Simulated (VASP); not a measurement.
# LuPd (R3m) in VASP: single point with PBEsol

Aim: the single point of LuPd with PBEsol.

Everything below comes from runs of VASP 6.6.1. Logs are shortened: lines on timing, memory, paths and dates and some standing lists are left out, and cuts for length are marked.

### 1 The cell of the first run

Symmetry: R3m, No. 160, trigonal system. The conventional cell has a = 4.822 Å, b = 4.822 Å, c = 5.906 Å, α = 90.00°, β = 90.00°, γ = 120.00°. Lu (site symmetry 3m) has 1 Pd at 1.71 Å within 2.3 Å. Within 2.3 Å of Pd (site symmetry 3m) lie 1 Lu at 1.71 Å.

### 2 Single point, PBEsol (shortest bond scaled by 0.58)

Input file INCAR:

```
PREC = Accurate
ENCUT = 520
EDIFF = 1E-6
ISMEAR = -1
SIGMA = 0.05
LREAL = False
LASPH = True
NELM = 100
ALGO = Normal
ISIF = 2
LWAVE = False
LCHARG = False
GGA = PS
NBANDS = 24
```

Input file KPOINTS:

```
Automatic mesh
0
Gamma
  9 9 9
```

Input file POSCAR:

```
LuPd
1.0
    3.4096272200      0.0000000000      0.0000000000
    0.0000000000      3.4096272200      0.0000000000
    0.0000000000      0.0000000000      3.4096272200
Lu Pd
1 1
Direct
   -0.1050000000     -0.1050000000     -0.1050000000
    0.6050000000      0.6050000000      0.6050000000
```

Potentials or basis: VASP PAW PBE potentials, release 64 (Lu, Pd).

Command:

```
$ cat potpaw_PBE.64/Lu/POTCAR potpaw_PBE.64/Pd/POTCAR > POTCAR
$ mpirun -np 1 vasp_std > vasp.out
```

OUTCAR:

```text
PREC = Accurate
   ENCUT = 520
   EDIFF = 1E-6
   ISMEAR = -1
   LREAL = False
   LASPH = True
   NELM = 100
   ISIF = 2
   GGA = PS

 ion  position               nearest neighbor table
   1  0.895  0.895  0.895-   2 1.71   2 2.80   2 2.80   2 2.80   2 3.56   2 3.56   2 3.56
   2  0.605  0.605  0.605-   1 1.71   1 2.80   1 2.80   1 2.80   1 3.56   1 3.56   1 3.56

 -----------------------------------------------------------------------------
|                                                                             |
|           W    W    AA    RRRRR   N    N  II  N    N   GGGG   !!!           |
|           W    W   A  A   R    R  NN   N  II  NN   N  G    G  !!!           |
|           W    W  A    A  R    R  N N  N  II  N N  N  G       !!!           |
|           W WW W  AAAAAA  RRRRR   N  N N  II  N  N N  G  GGG   !            |
|           WW  WW  A    A  R   R   N   NN  II  N   NN  G    G                |
|           W    W  A    A  R    R  N    N  II  N    N   GGGG   !!!           |
|                                                                             |
|     The distance between some ions is very small. Please check the          |
|     nearest-neighbor list in the OUTCAR file.                               |
|     I HOPE YOU KNOW WHAT YOU ARE DOING!                                     |
|                                                                             |
 -----------------------------------------------------------------------------

  LATTYP: Found a simple cubic cell.
 ALAT       =     3.4096272200

  Lattice vectors:

 A1 = (   3.4096272200,   0.0000000000,   0.0000000000)
 A2 = (   0.0000000000,   3.4096272200,   0.0000000000)
 A3 = (   0.0000000000,   0.0000000000,   3.4096272200)

Analysis of symmetry for initial positions (statically):
=====================================================================
 Subroutine PRICEL returns:
 Original cell was already a primitive cell.

 Routine SETGRP: Setting up the symmetry group for a
 simple cubic supercell.

 Subroutine GETGRP returns: Found  6 space group operations
 (whereof  6 operations were pure point group operations)
 out of a pool of 48 trial point group operations.

The static configuration has the point symmetry C_3v.

Analysis of symmetry for dynamics (positions and initial velocities):
=====================================================================
 Subroutine PRICEL returns:
 Original cell was already a primitive cell.

 Routine SETGRP: Setting up the symmetry group for a
 simple cubic supercell.

 Subroutine GETGRP returns: Found  6 space group operations
 (whereof  6 operations were pure point group operations)
 out of a pool of 48 trial point group operations.

The dynamic configuration has the point symmetry C_3v.

 Subroutine INISYM returns: Found  6 space group operations
 (whereof  6 operations are pure point group operations),
 and found     1 'primitive' translations

----------------------------------------------------------------------------------------

                                     Primitive cell

  volume of cell :      39.6388

  direct lattice vectors                    reciprocal lattice vectors
     3.409627220  0.000000000  0.000000000     0.293287194  0.000000000  0.000000000
     0.000000000  3.409627220  0.000000000     0.000000000  0.293287194  0.000000000
     0.000000000  0.000000000  3.409627220     0.000000000  0.000000000  0.293287194

  length of vectors
     3.409627220  3.409627220  3.409627220     0.293287194  0.293287194  0.293287194

  position of ions in fractional coordinates (direct lattice)
     0.895000000  0.895000000  0.895000000
     0.605000000  0.605000000  0.605000000

  ion indices of the primitive-cell ions
   primitive index   ion index
                 1           1
                 2           2

----------------------------------------------------------------------------------------

 KPOINTS: Automatic mesh

Automatic generation of k-mesh.
 Grid dimensions read from file:
 generate k-points for:    9    9    9

 Generating k-lattice:

  Cartesian coordinates                     Fractional coordinates (reciprocal lattice)
     0.032587466  0.000000000  0.000000000     0.111111111  0.000000000  0.000000000
     0.000000000  0.032587466  0.000000000     0.000000000  0.111111111  0.000000000
     0.000000000  0.000000000  0.032587466     0.000000000  0.000000000  0.111111111

  Length of vectors
     0.032587466  0.032587466  0.032587466

  Shift w.r.t. Gamma in fractional coordinates (k-lattice)
     0.000000000  0.000000000  0.000000000

 Subroutine IBZKPT returns following result:
 ===========================================

 Found     85 irreducible k-points:

 Following reciprocal coordinates:
            Coordinates               Weight
  0.000000  0.000000  0.000000      1.000000
  0.111111  0.000000  0.000000      6.000000
  0.222222  0.000000  0.000000      6.000000
  0.333333  0.000000  0.000000      6.000000
  0.444444  0.000000  0.000000      6.000000
  0.111111  0.111111  0.000000      6.000000
[... 16 lines left out ...]
 -0.333333  0.444444  0.000000     12.000000
  0.444444  0.444444  0.000000      6.000000
 [... further k-points ...]
   k-points           NKPTS =     85   k-points in BZ     NKDIM =     85   number of bands    NBANDS=     24
   number of dos      NEDOS =    301   number of ions     NIONS =      2
   total plane-waves  NPLWV =  21952
   dimension x,y,z NGX =    28 NGY =   28 NGZ =   28
   dimension x,y,z NGXF=    56 NGYF=   56 NGZF=   56
   ions per type =               1   1
   NGX,Y,Z   is equivalent  to a cutoff of  13.65, 13.65, 13.65 a.u.
   NGXF,Y,Z  is equivalent  to a cutoff of  27.30, 27.30, 27.30 a.u.
 SYSTEM =  unknown system
   PREC   = accura    normal or accurate (medium, high low for compatibility)
   ISTART =      0    job   : 0-new  1-cont  2-samecut
   ICHARG =      2    charge: 1-file 2-atom 10-const
   ISPIN  =      1    spin polarized calculation?
   LNONCOLLINEAR =      F non collinear calculations
   LSORBIT =      F    spin-orbit coupling
   LASPH  =      T    aspherical Exc in radial PAW
   ENCUT  =  520.0 eV  38.22 Ry    6.18 a.u.   6.34  6.34  6.34*2*pi/ulx,y,z
   NELM   =    100;   NELMIN=  2; NELMDL= -5     # of ELM steps
   EDIFF  = 0.1E-05   stopping-criterion for ELM
   LREAL  =      F    real-space projection
   EDIFFG = 0.1E-04   stopping-criterion for IOM
   NSW    =      0    number of steps for IOM
   IBRION =     -1    ionic relax: 0-MD 1-quasi-New 2-CG
   NFREE  =      0    steps in history (QN), initial steepest desc. (CG)
   ISIF   =      2    stress and relaxation
   ISYM   =      2    0-nonsym 1-usesym 2-fastsym
   POTIM  = 0.5000    time-step for ionic-motion
   TEBEG  =    0.0;   TEEND  =   0.0 temperature during run
   PSTRESS=    0.0 pullay stress
   NELECT =      35.0000    total number of electrons
   NUPDOWN=      -1.0000    fix difference up-down
   EMIN   =  10.00;   EMAX   =-10.00  energy-range for DOS
   EFERMI =   0.00;   METHOD = LEGACY
   ISMEAR =    -1;   SIGMA  =   0.05  broadening in eV -4-tet -1-fermi 0-gaus
   EFERMI_NEDOS =   21; number of points for ismear=-14 and -15
   IALGO  =     38    algorithm
   IMIX   =      4    mixing-type and parameters
     AMIX     =   0.40;   BMIX     =  1.00
     AMIX_MAG =   1.60;   BMIX_MAG =  1.00
  volume/ion in A,a.u.               =      19.82       133.75
  Fermi-wavevector in a.u.,A,eV,Ry     =   1.570570  2.967947 33.561354  2.466690
  Thomas-Fermi vector in A             =   2.672284
   LORBIT       =      0    0 simple, 1 ext, 2 COOP (PROOUT), +10 PAW based schemes
   GGA     = PS    functional components
   LHFCALC =     F    Hartree Fock is set to
   AEXX    =    0.0000 exact exchange contribution
   IVDW    =     0    specifies the selected vdW correction
   LEPSILON=     F    determine dielectric tensor
   LRPA    =     F    only Hartree local field effects (RPA)
 non-spin polarized calculation
  energy-cutoff  :      520.00
  volume of cell :       39.64
 maximum number of plane-waves:      1085
 NGX is ok and might be reduce to    28
   NGX = 13   NGY = 13   NGZ = 13

 number of electron      35.0000010 magnetization

 Free energy of the ion-electron system (eV)
  ---------------------------------------------------
  ext. energy  EPLUGINS =         0.00000000
  ---------------------------------------------------
  free energy    TOTEN  =        -2.52971423 eV

  energy without entropy =       -2.52165985  energy(sigma->0) =       -2.52568704

 E-fermi :   5.8463     XC(G=0): -11.9235

 val. band max:        5.8192795489   @ k =  -0.1111   0.3333   0.0000
 cond. band min:       5.8566860506   @ k =  -0.4444   0.1111   0.3333
 fundamental gap:      0.0374065018
 Fermi energy:         5.8463188383

 k-point     1 :       0.0000    0.0000    0.0000
  band No.  band energies     occupation
      1     -50.6356      2.00000
      2     -22.2884      2.00000
      3     -21.2964      2.00000
      4     -21.2964      2.00000
      5      -1.9756      2.00000
      6      -1.8170      2.00000
[... 16 lines left out ...]
     23      16.1672      0.00000
     24      16.1672      0.00000

 k-point     2 :       0.1111    0.0000    0.0000
  band No.  band energies     occupation
      1     -50.6343      2.00000
      2     -22.2953      2.00000
      3     -21.3150      2.00000
      4     -21.2923      2.00000
      5      -1.9973      2.00000
      6      -1.8494      2.00000
[... 16 lines left out ...]
     23      14.7417      0.00000
     24      16.3112      0.00000

 k-point     3 :       0.2222    0.0000    0.0000
  band No.  band energies     occupation
      1     -50.6309      2.00000
      2     -22.3145      2.00000
      3     -21.3598      2.00000
      4     -21.2820      2.00000
      5      -1.9313      2.00000
      6      -1.8743      2.00000
[... 16 lines left out ...]
     23      13.7787      0.00000
     24      16.5043      0.00000
[... 514 lines left out ...]
 k-point    23 :      -0.3333    0.4444    0.0000
  band No.  band energies     occupation
      1     -50.6172      2.00000
      2     -22.3764      2.00000
      3     -21.4738      2.00000
      4     -21.3196      2.00000
      5      -1.8117      2.00000
      6      -1.4726      2.00000
[... 16 lines left out ...]
     23      13.4067      0.00000
     24      14.4621      0.00000

 k-point    24 :       0.4444    0.4444    0.0000
  band No.  band energies     occupation
      1     -50.6149      2.00000
      2     -22.3878      2.00000
      3     -21.4908      2.00000
      4     -21.3247      2.00000
      5      -1.7839      2.00000
      6      -1.2956      2.00000
[... 16 lines left out ...]
     23      13.4659      0.00000
     24      13.7899      0.00000

 [... further k-points ...]

------------------------ aborting loop because EDIFF is reached ----------------------------------------

  FORCE on cell =-STRESS in cart. coord.  units (eV):
  Direction    XX          YY          ZZ          XY          YZ          ZX
  --------------------------------------------------------------------------------------
  -------------------------------------------------------------------------------------
  Total       23.0341570     23.0341570     23.0341570     19.3278263     19.3278263     19.3278263
  in kB      931.0268531    931.0268531    931.0268531    781.2191794    781.2191794    781.2191794
  external PRESSURE =     931.0268531 kB  Pullay stress =       0.0000000 kB

 VOLUME and BASIS-vectors are now :
 -----------------------------------------------------------------------------
  energy-cutoff  :      520.00
  volume of cell :       39.64
      direct lattice vectors                 reciprocal lattice vectors
     3.409627220  0.000000000  0.000000000     0.293287194  0.000000000  0.000000000
     0.000000000  3.409627220  0.000000000     0.000000000  0.293287194  0.000000000
     0.000000000  0.000000000  3.409627220     0.000000000  0.000000000  0.293287194

 POSITION                                       TOTAL-FORCE (eV/Angst)
 -----------------------------------------------------------------------------------
      3.05162      3.05162      3.05162        21.358922     21.358922     21.358922
      2.06282      2.06282      2.06282       -21.358922    -21.358922    -21.358922
 -----------------------------------------------------------------------------------
    total drift:                               -0.001087     -0.001087     -0.001080

  FREE ENERGIE OF THE ION-ELECTRON SYSTEM (eV)
  ---------------------------------------------------
  free  energy   TOTEN  =        -2.5297142261 eV

  energy  without entropy=       -2.5216598475  energy(sigma->0) =       -2.52568704
```

Run time: 2.5 min. Hardware: 1 thread of Intel Xeon 8259CL, shared host; peak memory 0.24 GiB.

What came out:

- Free energy: -2.5297 eV
- Pressure: 93.1 GPa
- Largest force: 36.995 eV/Å
- Band gap on the k mesh: zero (an odd number of electrons rules out a gap without spin polarisation)

Forces on the atoms (eV/Å):
```
Lu   21.359  21.359  21.359
Pd  -21.359 -21.359 -21.359
```

Stress tensor (GPa, compression positive):
```
93.10 78.12 78.12
78.12 93.10 78.12
78.12 78.12 93.10
```

Caveat: the cell differs from its parent crystal (shortest bond scaled by 0.58); atoms lie so close that the PAW spheres overlap strongly, which falsifies energies and pressures; the cell stands under pressure; the PAW data sets were made with another functional, which shifts forces and pressure a little; spin-orbit coupling is left out, which moves the levels of the heavy elements.

The gap in the log of VASP goes by the Fermi energy; the results here count the filled bands.